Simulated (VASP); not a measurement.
# YCuAs2: single point with PBE

The system is YCuAs2.

```
CELL_PARAMETERS angstrom
3.87919 0.00000 0.00000
0.00000 3.87919 0.00000
0.00000 0.00000 9.94689
ATOMIC_POSITIONS crystal
Y 0.00000 0.50000 0.76372
Y 0.50000 0.00000 0.23628
Cu 0.50000 0.50000 0.50000
Cu 0.00000 0.00000 0.50000
As 0.00000 0.00000 0.00000
As 0.50000 0.50000 0.00000
As 0.00000 0.50000 0.34248
As 0.50000 0.00000 0.65752
```

The cell comes from a database or a generator and needn't be the stable form of this composition.

```json
{
  "Program": "VASP 6.6.1",
  "Task": "single point",
  "Functional": "PBE",
  "Potentials or basis": "VASP PAW PBE potentials, release 64 (Y_sv, Cu, As)",
  "Cutoff": "520 eV",
  "k mesh": "4 × 4 × 2",
  "Occupations": "gaussian, width 0.1 eV",
  "Spin": "no spin polarisation"
}
```

```
Pressure               : 1.3 GPa
Largest force          : 0.301 eV/Å
Band gap on the k mesh : none (metal or under the smearing width)
```

Forces in eV/Å, atoms in the order of the input:
```
Y    0.000  0.000  0.051
Y    0.000  0.000 -0.051
Cu   0.000  0.000  0.000
Cu   0.000  0.000  0.000
As   0.000  0.000  0.000
As   0.000  0.000  0.000
As   0.000  0.000 -0.301
As   0.000  0.000  0.301
```

Stress tensor (GPa, compression positive):
```
1.88 0.00 0.00
0.00 1.88 0.00
0.00 0.00 0.02
```

Levels at points of the mesh, in eV from the Fermi level:
```
           k point  band 30  band 31  band 32  band 33  band 34  band 35
(0.00, 0.00, 0.00)    -1.06     0.44     0.49     0.49     2.26     2.67
(0.50, 0.00, 0.00)    -1.20    -0.63    -0.63    -0.34    -0.34     2.39
(0.50, 0.50, 0.00)    -2.08    -1.60    -1.60     2.82     2.82     3.41
(0.00, 0.00, 0.50)    -0.96     0.23     0.54     0.54     2.38     2.63
(0.50, 0.00, 0.50)    -0.83    -0.47    -0.47     0.12     0.12     1.48
(0.50, 0.50, 0.50)    -2.10    -1.60    -1.60     1.78     1.78     3.68
```

It took 120 s on 1 thread of Intel(R) Xeon(R) Platinum 8488C (Sapphire Rapids), with other jobs on the host, peak memory 0.29 GiB.

Caveat: the k mesh is coarse (spacing up to 0.40 Å⁻¹), so the values aren't converged.
